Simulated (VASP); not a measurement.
Wanted: the native input for a VASP 6.6.1 run.

| Property | Result |
| --- | --- |
| Task | single point |
| Functional | r2SCAN |
| Potentials or basis | VASP PAW PBE potentials, release 64 (Co, O) |
| Cutoff | 520 eV |
| k mesh | 8 × 8 × 8 |
| Occupations | gaussian, width 0.05 eV |
| Spin | no spin polarisation |
| Hubbard terms | Co d U = 2 eV |
| Further INCAR settings | ALGO = Normal; EDIFF = 1e-06; NBANDS = 14 |

The structure of CoO lies in POSCAR:

```
CoO
1.0
    0.0000000000      2.1315016600      2.1315016600
    2.1315016600      0.0000000000      2.1315016600
    2.1315016600      2.1315016600      0.0000000000
Co O
1 1
Direct
    0.0000000000      0.0000000000      0.0000000000
    0.5000000000      0.5000000000      0.5000000000
```

These files were run (other wordings do the same):

INCAR

```
PREC = Accurate
ENCUT = 520
EDIFF = 1E-6
ISMEAR = 0
SIGMA = 0.05
LREAL = False
LASPH = True
NELM = 150
ALGO = Normal
ISIF = 2
LWAVE = False
LCHARG = False
LMAXMIX = 4
LDAU = True
LDAUTYPE = 2
LDAUL = 2 -1
LDAUU = 2 0
LDAUJ = 0 0
LDAUPRINT = 1
METAGGA = R2SCAN
LMIXTAU = True
NBANDS = 14
```

KPOINTS

```
regular mesh
0
Gamma
  8 8 8
```

Potentials or basis: VASP PAW PBE potentials, release 64 (Co, O).

Launch:

```sh
$ cat potpaw_PBE.64/Co/POTCAR potpaw_PBE.64/O/POTCAR > POTCAR
$ mpirun -np 1 vasp_std > vasp.out
```

It gave:

- Pressure: -25.4 GPa
- Band gap on the k mesh: none (metal or under the smearing width)

Caveat: the PAW data sets were made with another functional, which shifts forces and pressure a little; an odd number of electrons without spin polarisation forces a metal; a magnetic or distorted state may lie lower; the run has no spin polarisation; U without spin polarisation on a metal has little footing.

Wall time 55 s on 1 thread of Intel(R) Xeon(R) Platinum 8375C CPU @ 2.90GHz (Ice Lake), with other jobs on the host, peak memory 0.14 GiB.
